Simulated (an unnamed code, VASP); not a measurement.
**Cross-check of LiF (Fm-3m) between VASP and the unnamed code**

Aim: how closely do two programs agree when they are given the same cell, functional and k mesh? The cell is taken from a series of runs on this material, whose earlier steps may have relaxed, scaled, displaced or heated it; both programs get it as it stands.

Main program and level: unnamed code; plane waves, with VASP 6.6.1 beside it; PBE0 form with 30 % exact exchange.

## 1. Starting point

Symmetry: Fm-3m, No. 225, cubic system. Conventional cell: a = 4.008 Å, b = 4.008 Å, c = 4.008 Å, α = 90.00°, β = 90.00°, γ = 90.00°. Nearest to Li lie 6 F at 2.00 Å. F has 6 Li at 2.00 Å nearest. Farther neighbours and most contacts between anions are not listed.

## 2. VASP: single point, PBE0 form with 30 % exact exchange

A single point takes one fixed geometry, so differences don't come from the geometry; what else differs is listed under the comparison.

Lines of VASP's logs that name or quote its potential files are left out.

The run reads the wave functions of an earlier VASP run, which isn't shown here.

INCAR

```
SYSTEM = LiF
PREC = Accurate
ENCUT = 650
EDIFF = 1E-06
NELM = 100
ISMEAR = 0
SIGMA = 0.01
LREAL = .FALSE.
ALGO = Normal
LHFCALC = .TRUE.
AEXX = 0.3
GGA = PE
LASPH = .TRUE.
NBANDS = 11
PRECFOCK = Fast
LORBIT = 11
LWAVE = .FALSE.
LCHARG = .FALSE.
KPAR = 4
ISIF = 2
```

POSCAR

```
LiF
1.0
    0.0000000000      2.0040701900      2.0040701900
    2.0040701900      0.0000000000      2.0040701900
    2.0040701900      2.0040701900      0.0000000000
Li F
1 1
Direct
    0.0000000000      0.0000000000      0.0000000000
    0.5000000000      0.5000000000      0.5000000000
```

KPOINTS

```
Automatic mesh
0
Gamma
4 4 4
0 0 0
```

Potentials, in the order of the species: Li_sv and F (PBE family, release 64).

Started as:

```bash
$ mpirun -np 4 vasp_std
```

Numbers of over 12 decimals in the logs are rounded to 6 here.

The log of the run:

```text
[banner, memory and clock lines left out]
running    4 mpi-ranks, on    1 nodes
 distrk:  each k-point on    1 cores,    4 groups
 distr:  one band on    1 cores,    1 groups

 POSCAR found type information on POSCAR LiF
 POSCAR found :  2 types and       2 ions
 LDA part: xc-table for (Slater+PW92), standard interpolation
 found WAVECAR, reading the header
 POSCAR, INCAR and KPOINTS ok, starting setup
 FFT: planning ... GRIDC
 FFT: planning ... GRID_SOFT
 FFT: planning ... GRID
 reading WAVECAR
 the WAVECAR file was read successfully
 initial charge from wavefunction
 entering main loop
       N       E                     dE             d eps       ncg     rms          rms(c)
DAV:   1    -0.124041030326E+02   -0.12404E+02   -0.37935E-01   179   0.572E+00    0.342E-01
DAV:   2    -0.124053855284E+02   -0.12825E-02   -0.74265E-03   197   0.983E-01    0.212E-01
DAV:   3    -0.124046343168E+02    0.75121E-03   -0.22121E-03   208   0.373E-01    0.141E-01
DAV:   4    -0.124045256008E+02    0.10872E-03   -0.18401E-04   203   0.101E-01    0.929E-02
DAV:   5    -0.124044582414E+02    0.67359E-04   -0.28302E-05   200   0.692E-02    0.515E-02
DAV:   6    -0.124044386268E+02    0.19615E-04   -0.13940E-05   206   0.456E-02    0.278E-02
DAV:   7    -0.124044327466E+02    0.58802E-05   -0.23464E-06   225   0.201E-02    0.161E-02
DAV:   8    -0.124044309568E+02    0.17897E-05   -0.98268E-07   197   0.108E-02    0.975E-03
DAV:   9    -0.124044305270E+02    0.42984E-06   -0.36972E-07   124   0.693E-03
   1 F= -.12404431E+02 E0= -.12404431E+02  d E =0.000000E+00
```

OUTCAR, selected parts (step 2):

```text
ion  position               nearest neighbor table
   1  0.000  0.000  0.000-   2 2.00   2 2.00   2 2.00   2 2.00   2 2.00   2 2.00
   2  0.500  0.500  0.500-   1 2.00   1 2.00   1 2.00   1 2.00   1 2.00   1 2.00

  LATTYP: Found a face centered cubic cell.
 ALAT       =     4.0081403800

 Subroutine GETGRP returns: Found 48 space group operations
 (whereof 48 operations were pure point group operations)

The static configuration has the point symmetry O_h .

 Found      8 irreducible k-points:

   k-points           NKPTS =      8   k-points in BZ     NKDIM =     64   number of bands    NBANDS=     11

   dimension x,y,z NGX =    24 NGY =   24 NGZ =   24
   dimension x,y,z NGXF=    48 NGYF=   48 NGZF=   48

   ENCUT  =  650.0 eV  47.77 Ry    6.91 a.u.   5.89  5.89  5.89*2*pi/ulx,y,z

   NELECT =      10.0000    total number of electrons

 k-points in reciprocal lattice and weights: Automatic mesh
   0.00000000  0.00000000  0.00000000       0.016
   0.25000000  0.00000000  0.00000000       0.125
   0.50000000  0.00000000  0.00000000       0.062
   0.25000000  0.25000000  0.00000000       0.094
   0.50000000  0.25000000  0.00000000       0.375
  -0.25000000  0.25000000  0.00000000       0.188
   0.50000000  0.50000000  0.00000000       0.047
  -0.25000000  0.50000000  0.25000000       0.094

  exchange ACFDT corr.  =         0.00000000  see jH, gK, PRB 81, 115126

 average (electrostatic) potential at core
       1 -53.6899       2 -67.6229

 E-fermi :  -3.2978

 k-point     1 :       0.0000    0.0000    0.0000
  band No.  band energies     occupation
      1     -46.8495      2.00000
      2     -25.4533      2.00000
      3      -3.5218      2.00000
      4      -3.5218      2.00000
      5      -3.5218      2.00000
      6       9.4123      0.00000
      7      24.8010      0.00000
      8      24.8010      0.00000
      9      24.8011      0.00000
     10      24.9299      0.00000
    ...

 k-point     2 :       0.2500    0.0000    0.0000
  band No.  band energies     occupation
      1     -46.8174      2.00000
      2     -25.2247      2.00000
      3      -5.0014      2.00000
      4      -3.6536      2.00000
      5      -3.6536      2.00000
      6      10.7208      0.00000
      7      18.5320      0.00000
      8      21.1976      0.00000
      9      21.1976      0.00000
     10      27.7676      0.00000
    ...

 k-point     3 :       0.5000    0.0000    0.0000
  band No.  band energies     occupation
      1     -46.7854      2.00000
      2     -24.9786      2.00000
      3      -6.2700      2.00000
      4      -3.7792      2.00000
      5      -3.7792      2.00000
      6      11.0892      0.00000
      7      17.5391      0.00000
      8      19.4704      0.00000
      9      19.4704      0.00000
     10      31.3001      0.00000
    ...

  Total       -0.1647022     -0.1647022     -0.1647022      0.0000000      0.0000000     -0.0000000
  in kB      -16.3923461    -16.3923461    -16.3923461      0.0000000      0.0000000     -0.0000000
  external PRESSURE =     -16.3923461 kB  Pullay stress =       0.0000000 kB

  energy-cutoff  :      650.00
  volume of cell :       16.10
      direct lattice vectors                 reciprocal lattice vectors
     0.000000000  2.004070190  2.004070190    -0.249492260  0.249492260  0.249492260
     2.004070190  0.000000000  2.004070190     0.249492260 -0.249492260  0.249492260
     2.004070190  2.004070190  0.000000000     0.249492260  0.249492260 -0.249492260

 POSITION                                       TOTAL-FORCE (eV/Angst)
 -----------------------------------------------------------------------------------
      0.00000      0.00000      0.00000        -0.000000     -0.000000     -0.000000
      2.00407      2.00407      2.00407         0.000000      0.000000      0.000000
 -----------------------------------------------------------------------------------
    total drift:                                0.000000     -0.000000      0.000000

  FREE ENERGIE OF THE ION-ELECTRON SYSTEM (eV)
  ---------------------------------------------------
  free  energy   TOTEN  =       -12.4044305270 eV

  energy  without entropy=      -12.4044305270  energy(sigma->0) =      -12.40443053

 total charge
# of ion       s       p       d       tot
------------------------------------------
    1        2.015   0.051   0.000   2.066
    2        1.736   4.453   0.000   6.189
--------------------------------------------------
tot          3.751   4.504   0.000   8.255

[... 3 further parts left out ...]
```

The k-mesh is coarse for unscreened exact exchange, which converges slowly with it.

## 3. The unnamed code: single point, PBE0 form with 30 % exact exchange

The unnamed code runs on its default PAW (the set named soft_2) files.

The same cell, functional and mesh now go to the unnamed code.

input.yaml

```yaml
crystal:
  lattice:
    - [0.0, 2.00407019, 2.00407019]
    - [2.00407019, 0.0, 2.00407019]
    - [2.00407019, 2.00407019, 0.0]
  atoms:
    - { symbol: Li, position: [0.0, 0.0, 0.0] }
    - { symbol: F, position: [0.5, 0.5, 0.5] }
basis:
  ecutwfc: 420.0
  ecutrho_ratio: 4
  xc_grid: 2
  fft_grid_basis: typed
  precision: f64
kpoints:
  mp_grid: { grid: [4, 4, 4] }
  band_path: { path: [VBM, CBM], npoints: 1 }
hamiltonian:
  xc: { preset: pbe0, exx: 0.3 }
  pseudopotentials: { kind: paw }
scf:
  max_iter: 100
  occupations: { method: fixed }
output:
  forces: true
checkpoint:
  write: "../host.hyb2.run"
  compress: false
  write_wavefunctions: true
  write_every: 100000
```

Started as:

```bash
$ dft run input.yaml --threads 10 --pin off --max-ram 65945MiB --backend cuda --events-out ev --progress --plain --runs-dir out
```

The log of the run:

```text
Engine: dft, x86_64-unknown-linux-gnu
Pseudopotentials: kind: paw
Pseudopotential: Li, paw, valence charge 3, recommended cutoff 420 eV (normal), Li.paw
Pseudopotential: F, paw, valence charge 7, recommended cutoff 420 eV (normal), F.paw
Functional definition: unnamed
  parameter a_1 = 0.3
  exchange = (1 - a_1)*pbe_x + a_1*exact_x
  correlation = pbe_c
davidson cushion auto → on  (no smearing: the cushion is to keep the highest requested band from converging to the state above it; pin scf.eigensolver.cushion to override)
device memory: the entry about to start is reckoned to put 1.5 GiB on a device that reports 78.6 GiB free
GPU FFT provider: cuFFT
GPU libraries: cuBLAS 13.8.2, cuFFT 12.4.0, cuSOLVER 12.3.4
Crystal: 2 atoms, lattice volume = 16.098 Å³
Basis set: ecut = 420 eV, 331 PW (Γ), exchange–correlation on 40×40×40 points (8 copies of the dense FFT grid, shifted against one another)
Bands: 9, of which v1, the nominal top of the filled ones, is band 5 counted from 1 (4 counted from 0)
Symmetry: 48 space group operations
Space group: Fm-3m (ITA 225), of the structure as read, at distance tolerance 2.5e-5 Å
k-points: 8 of 64
Non-local potential: Li, projectors of the file, l = 0: 3, l = 1: 2, l = 2: 1
Non-local potential: F, projectors of the file, l = 0: 2, l = 1: 2, l = 2: 1
PAW form: soft (Blöchl's): semilocal exchange-correlation on the pseudo side does not see the compensation charge
PAW frozen core: F, regenerated for the run's functional, and the local potential with it (the file was generated under x = pbe(κ = 0.804, μ = 0.219515), c = pbe(β = 0.066725))
PAW one-centre angular grid: Li, 110 points (default); XC on 64 Gauss nodes
PAW one-centre angular grid: F, 110 points (default); XC on 64 Gauss nodes
Initial density: superposition of atomic densities (neutral atoms: chi_scale 0, normalization atom), corrected by the library's trained network
Initial wavefunctions: pseudopotential atomic-orbital guess
GPU buffer pool allocated for 8000 grid points (all kernels)
GPU transforms: local potential and band sums: pruned to the plane-wave sphere, on 18×20×20
Functional: x = pbe(κ = 0.804, μ = 0.219515), c = pbe(β = 0.066725), warm-up for x = 0.7 pbe(κ = 0.804, μ = 0.219515) + 0.3 exact, c = pbe(β = 0.066725)
SCF iter   1: F=—  HF=-1016.161234 eV  |F-HF|=—  |Δ(HF+E_count)|=         —  Δρ=7.28e-4  dr2=3.57e-5  ethr=1.77e-3  ⟨swp⟩=2.2  Hψ=535  notcnv=0
preconditioner: auto → none  [insulator: Δε(μ)=9.205 eV  Ē_g=22.867 eV  n_scr=0 (ndim 8)  ℏωp=26.2 eV  f_vac=0.000]
SCF iter   2: F=-1016.161389 eV  HF=-1016.161350 eV  |F-HF|=3.97e-5  |Δ(HF+E_count)|=   1.15e-4  Δρ=3.77e-4  dr2=6.49e-6  ethr=3.57e-7  ⟨swp⟩=4.5  Hψ=253  notcnv=0
SCF 1 stopped early in 2 iterations: F = -1016.161389 eV  dr2 = 6.49e-6
  greatest PAW one-centre occupation: 1.000 electrons in one spin orbital (limit 2), on the Li atom at site 0 (counted from 0), in its partial waves of l = 0
device memory: the entry about to start is reckoned to put 1.7 GiB on a device that reports 78.6 GiB free
GPU FFT provider: cuFFT
GPU libraries: cuBLAS 13.8.2, cuFFT 12.4.0, cuSOLVER 12.3.4
Initial density: handed on by an earlier stage of this run
Initial wavefunctions: those handed on with the density
GPU buffer pool allocated for 8000 grid points (all kernels)
GPU transforms: local potential and band sums: pruned to the plane-wave sphere, on 18×20×20
Functional: x = 0.7 pbe(κ = 0.804, μ = 0.219515) + 0.3 exact, c = pbe(β = 0.066725)
Exchange kernel: α = 0.3000, full range, Wigner–Seitz truncation, v(0) = 3536.2637 eV·Å³, q-mesh 4×4×4, nearest image of the exchange supercell L = 11.34 Å, pair-density grid 12×12×12, without the augmentation charges, whose exchange is taken in its separable form by FFT convolution over the k-point mesh (sized by the pseudopotential files, 16×16×16 at the most), smooth part of the exact exchange by density-matrix convolution in up to 240.3 MiB of GPU memory as planned if the GPU has room (build and FFT work areas not counted)
Frozen-core exchange: fock
SCF iter   1: F=—  HF=-1016.286066 eV  |F-HF|=—  |Δ(HF+E_count)|=         —  Δρ=8.81e-3  dr2=1.16e-2  ethr=6.49e-7  ⟨swp⟩=5.2  Hψ=348  notcnv=0
preconditioner: auto → none  [insulator: Δε(μ)=12.983 eV  Ē_g=27.492 eV  n_scr=0 (ndim 8)  ℏωp=26.2 eV  f_vac=0.000]
SCF iter   2: F=—  HF=-1016.282730 eV  |F-HF|=—  |Δ(HF+E_count)|=   3.34e-3  Δρ=5.28e-3  dr2=1.72e-3  ethr=6.49e-7  ⟨swp⟩=4.0  Hψ=295  notcnv=0
SCF iter   3: F=—  HF=-1016.286844 eV  |F-HF|=—  |Δ(HF+E_count)|=   4.11e-3  Δρ=2.42e-3  dr2=7.31e-4  ethr=6.49e-7  ⟨swp⟩=3.2  Hψ=241  notcnv=0
SCF iter   4: F=—  HF=-1016.286624 eV  |F-HF|=—  |Δ(HF+E_count)|=   2.20e-4  Δρ=5.93e-4  dr2=5.98e-5  ethr=6.49e-7  ⟨swp⟩=3.0  Hψ=231  notcnv=0
SCF iter   5: F=—  HF=-1016.286706 eV  |F-HF|=—  |Δ(HF+E_count)|=   8.19e-5  Δρ=4.47e-4  dr2=2.67e-5  ethr=3.65e-7  ⟨swp⟩=3.0  Hψ=195  notcnv=0
iter 6 solved again at ethr=4.32e-10 eV; its pass at ethr=2.18e-7 eV (dr2=4.32e-8 eV) is discarded
SCF iter   6: F=-1016.286699 eV  HF=-1016.286699 eV  |F-HF|=1.06e-7  |Δ(HF+E_count)|=   7.13e-6  Δρ=3.45e-5  dr2=1.53e-7  ethr=4.32e-10  ⟨swp⟩=4.0  Hψ=445  notcnv=0
SCF 2 stopped early in 6 iterations: F = -1016.286699 eV  dr2 = 1.53e-7
  greatest PAW one-centre occupation: 0.999 electrons in one spin orbital (limit 2), on the Li atom at site 0 (counted from 0), in its partial waves of l = 0
hybrid outer 1: dexx = +5.147e-3 eV, tail = 1.06e-5 eV
GPU FFT provider: cuFFT
GPU libraries: cuBLAS 13.8.2, cuFFT 12.4.0, cuSOLVER 12.3.4
GPU buffer pool allocated for 8000 grid points (all kernels)
GPU transforms: local potential and band sums: pruned to the plane-wave sphere, on 18×20×20
Exchange kernel: α = 0.3000, full range, Wigner–Seitz truncation, v(0) = 3536.2637 eV·Å³, q-mesh 4×4×4, nearest image of the exchange supercell L = 11.34 Å, pair-density grid 12×12×12, without the augmentation charges, whose exchange is taken in its separable form by FFT convolution over the k-point mesh (sized by the pseudopotential files, 16×16×16 at the most), smooth part of the exact exchange by density-matrix convolution in up to 240.3 MiB of GPU memory as planned if the GPU has room (build and FFT work areas not counted)
Frozen-core exchange: fock
SCF iter   1: F=—  HF=-1016.286916 eV  |F-HF|=—  |Δ(HF+E_count)|=         —  Δρ=8.78e-5  dr2=8.84e-7  ethr=5.31e-7  ⟨swp⟩=2.9  Hψ=188  notcnv=0
preconditioner: auto → none  [insulator: Δε(μ)=12.927 eV  Ē_g=27.398 eV  n_scr=0 (ndim 8)  ℏωp=26.2 eV  f_vac=0.000]
SCF iter   2: F=-1016.286916 eV  HF=-1016.286916 eV  |F-HF|=4.49e-9  |Δ(HF+E_count)|=   1.66e-7  Δρ=1.45e-5  dr2=3.30e-8  ethr=7.11e-9  ⟨swp⟩=3.0  Hψ=205  notcnv=0
SCF 3 converged in 2 iterations: F = -1016.286916 eV  dr2 = 3.30e-8
  Residual-converged pass: ⟨swp⟩=3.0  Hψ=165  notcnv=0  max |occ|·‖R‖ = 5.7e-6 eV (tolerance 6.7e-6 eV)  dr2=3.30e-8  dr2_onsite=6.82e-9  max |Δocc| = 0.0e0
hybrid outer 2: dexx = +2.231e-7 eV, tail = 8.46e-8 eV, Δε = 1.73e-3 eV (about 1.81e-4 eV left of the loop's levels)
the search or the solves at the SCF's close seem to have found levels that the self-consistency loop had missed (the run counts 3). By its estimate they hold under 1e-12 electrons; where the run keeps them, the occupations were computed again with them
device memory: the entry about to start is reckoned to put 0.3 GiB on a device that reports 78.5 GiB free
NSCF: frozen V_eff on 16 k-points, pencils in batches of 32, up to order 44
device memory: the entry about to start is reckoned to put 0.3 GiB on a device that reports 78.5 GiB free
NSCF: frozen V_eff on 16 k-points, pencils in batches of 32, up to order 44
device memory: the entry about to start is reckoned to put 0.2 GiB on a device that reports 78.5 GiB free
NSCF: frozen V_eff on 15 k-points
device memory: the entry about to start is reckoned to put 0.2 GiB on a device that reports 78.5 GiB free
NSCF: frozen V_eff on 2 k-points
device memory: the entry about to start is reckoned to put 0.2 GiB on a device that reports 78.5 GiB free
NSCF: frozen V_eff on 8 k-points
device memory: the entry about to start is reckoned to put 0.2 GiB on a device that reports 78.5 GiB free
NSCF: frozen V_eff on 8 k-points
device memory: the entry about to start is reckoned to put 0.2 GiB on a device that reports 78.5 GiB free
NSCF: frozen V_eff on 6 k-points
device memory: the entry about to start is reckoned to put 0.2 GiB on a device that reports 78.5 GiB free
NSCF: frozen V_eff on 4 k-points
device memory: the entry about to start is reckoned to put 0.2 GiB on a device that reports 78.5 GiB free
NSCF: frozen V_eff on 6 k-points
device memory: the entry about to start is reckoned to put 0.2 GiB on a device that reports 78.5 GiB free
NSCF: frozen V_eff on 6 k-points
device memory: the entry about to start is reckoned to put 0.2 GiB on a device that reports 78.5 GiB free
NSCF: frozen V_eff on 2 k-points
hybrid SCF converged: 2 outer / 8 inner (+2 warm-up), last move |dexx| = 2.23e-7 eV, tail = 8.46e-8 eV
Stability not checked: this state was not tested for a lower state beside it, because the functional holds exact exchange (a hybrid, or Hartree-Fock), whose exchange loop this test does not read (fock_operator; see scf.lower_state_search)
Free energy (F): -1016.286916 eV
Frozen-core exchange: fock
Harris-Foulkes:  -1016.286916 eV  (|F-HF|=4.49e-9)
Internal energy: -1016.286916 eV  (E = F + TS)
E sigma→0 (E₀):  -1016.286916 eV
Fermi energy:    -1.458637 eV
--- Per-component energies (eV) ---
  E_band       = -151.566719
  E_kinetic    = 232.954582
  E_local      = -638.400480  (includes V_loc(G=0)·N_el)
  E_nonlocal   = 38.856323
  E_hartree    = 224.496170
  E_xc         = -66.735498
  E_vxc        = -85.605604  (∫ρ·V_xc dr)
  E_exx        = -51.149771  (= α·E_x^exact, valence–valence)
  E_paw        = -196.385942  (= ΣΔE_a)
  E_vpaw       = -46.066867  (= ΣTr[D̂ρ^β])
  E_aug_tail   = 0.002136  (compensation charges beyond the density's cutoff)
  E_ewald      = -559.890164
  E_core_change = -0.034272  (= ΣΔE_core)
  E_smearing   = -0.000000  (= −TS)
  E_closure    = -0.000001  (closes the sum)
  Σ components = -1016.286916   (vs F -1016.286916, Δ=0.00e0)
--- Forces (eV/Å), atoms counted from 1 ---
  atom   1  Li    -0.00000000     0.00000000    -0.00000000
  atom   2  F      0.00000000    -0.00000000     0.00000000
  max |Σ_I F_I| component: 1.48e-29 eV/Å
--- Band table (eV; the first three rows and the last of 8) ---
  k-point 0: bands = ["-44.7798", "-23.3926", "-1.4586", "-1.4586", "-1.4586", "11.4680", "26.9539"]
  k-point 1: bands = ["-44.7479", "-23.1683", "-2.9359", "-1.5895", "-1.5895", "12.7810", "20.5864"]
  k-point 2: bands = ["-44.7160", "-22.9267", "-4.2031", "-1.7140", "-1.7140", "13.1553", "19.5804"]
  k-point 7: bands = ["-44.6976", "-22.6708", "-3.6940", "-3.6940", "-2.3368", "17.6878", "17.6878"]
  guard bands above this table: 2 of the run's 9 bands. The solve was not asked for them (output.publish_guard_bands: true or output.eigenvalues: true publishes all)
```

It took 4.4 s on 1 × NVIDIA H100 80GB HBM3 with 10 threads of AMD EPYC 7R13 (Zen 3), shared host; peak memory 1.1 GiB.

In the SCF lines HF is the Harris–Foulkes energy and dr2 the Hartree energy of the density residual, in eV; the loop may stop once dr2 is under the threshold and the program's other checks hold. Hψ counts applications of the Hamiltonian.

## 4. Comparison

Known differences besides the potentials themselves: exact exchange at q = 0 is treated differently, which shows on coarse meshes; VASP keeps PBE cores, the unnamed code makes them for the functional; fixed occupations in the unnamed code, narrow Gaussian smearing in VASP; the cutoff is 420 eV in the unnamed code and 650 eV in VASP; VASP takes a coarser grid for exact exchange (PRECFOCK = Fast). Total energies have different zeros and are not compared.

Compared:

```tsv
quantity	unnamed code	VASP	difference
gap on the k mesh (eV)	12.927	12.934	-0.007
```

A gap on the mesh is an upper bound, since the band edges may lie between its points.

## 5. Results

```
difference in gap on the k mesh (single point, PBE0 form with 30 % exact exchange) : -0.0074 eV
```

**Reading.** The difference in gap on the k mesh is -0.0074 eV (single point, PBE0 form with 30 % exact exchange), within the 0.08 eV picked in this series as the mark of a large difference. How closely two codes agree says nothing of how well the functional describes the real material.

[Lines on the potential files, build, host, timing and source positions are cut from VASP's logs without a mark.]

[Logs are printed without paths, hosts, clocks, repeated set-up lines and the standing remarks that a program may print on its own settings, such as how far it seeks lower states.]

[Hosts, paths, dates, database ids (printed as entryN), source tags and the programs' standing remarks are cut or masked in the printed files.]

[VASP runs that did not converge can be left out without a line of their own.]
